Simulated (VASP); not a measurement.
Set up this calculation in VASP 6.6.1, as the native input.

| Item | Value |
| --- | --- |
| Task | electric field gradients |
| Functional | PBEsol |
| Potentials or basis | VASP PAW PBE potentials, release 64 (Cu, Pd) |
| Cutoff | 520 eV |
| k mesh | 9 × 9 × 9 |
| Occupations | fermi-dirac, width 0.05 eV |
| Spin | no spin polarisation |
| Dipole correction | no |
| Further INCAR settings | ALGO = Normal; EDIFF = 1e-08; NBANDS = 30 |

The structure of Cu3Pd lies in POSCAR:

```
Cu3Pd
1.0
    3.6475600000      0.0000000000      0.0000000000
    0.0000000000      3.6475600000      0.0000000000
    0.0000000000      0.0000000000      3.7220000000
Cu Pd
3 1
Direct
    0.0000000000      0.5000000000      0.5000000000
    0.5000000000      0.0000000000      0.5000000000
    0.5000000000      0.5000000000      0.0000000000
    0.0000000000      0.0000000000      0.0000000000
```

This cell differs from its parent crystal: equal xx and yy strain of -2 %.

One way to write it, as run:

INCAR

```
SYSTEM = Cu3Pd
  PREC = Accurate
  ENCUT = 520
  EDIFF = 1E-8
  ISMEAR = -1
  SIGMA = 0.05
  LREAL = .FALSE.
  LASPH = .TRUE.
  NELM = 60
  ALGO = Normal
  ISIF = 2
  LWAVE = .FALSE.
  LCHARG = .FALSE.
  GGA = PS
  LEFG = .TRUE.
  NBANDS = 30
```

KPOINTS

```
regular mesh
0
G
  9 9 9
  0 0 0
```

Potentials or basis: VASP PAW PBE potentials, release 64 (Cu, Pd).

Launch:

```console
$ cat potpaw_PBE.64/Cu/POTCAR potpaw_PBE.64/Pd/POTCAR > POTCAR
$ mpirun -np 1 vasp_std > vasp.out
```

It gave:

```json
{"Pressure": "-2.0 GPa", "Band gap on the k mesh": "zero (an odd number of electrons rules out a gap without spin polarisation)", "Largest electric field gradient by atom": "Cu +25.9, +27.9 (each value once); Pd +1.5 V/Å²"}
```

Caveat: the cell differs from its parent crystal (equal xx and yy strain of -2 %); without QUAD_EFG the Cq values of the log hold for a quadrupole moment of 1 mb, not for the nuclei; the PAW data sets were made with another functional, which shifts forces and pressure a little.

Run time: 110 s on 1 thread of Intel(R) Xeon(R) Platinum 8488C (Sapphire Rapids), on a shared host, peak memory 0.22 GiB.
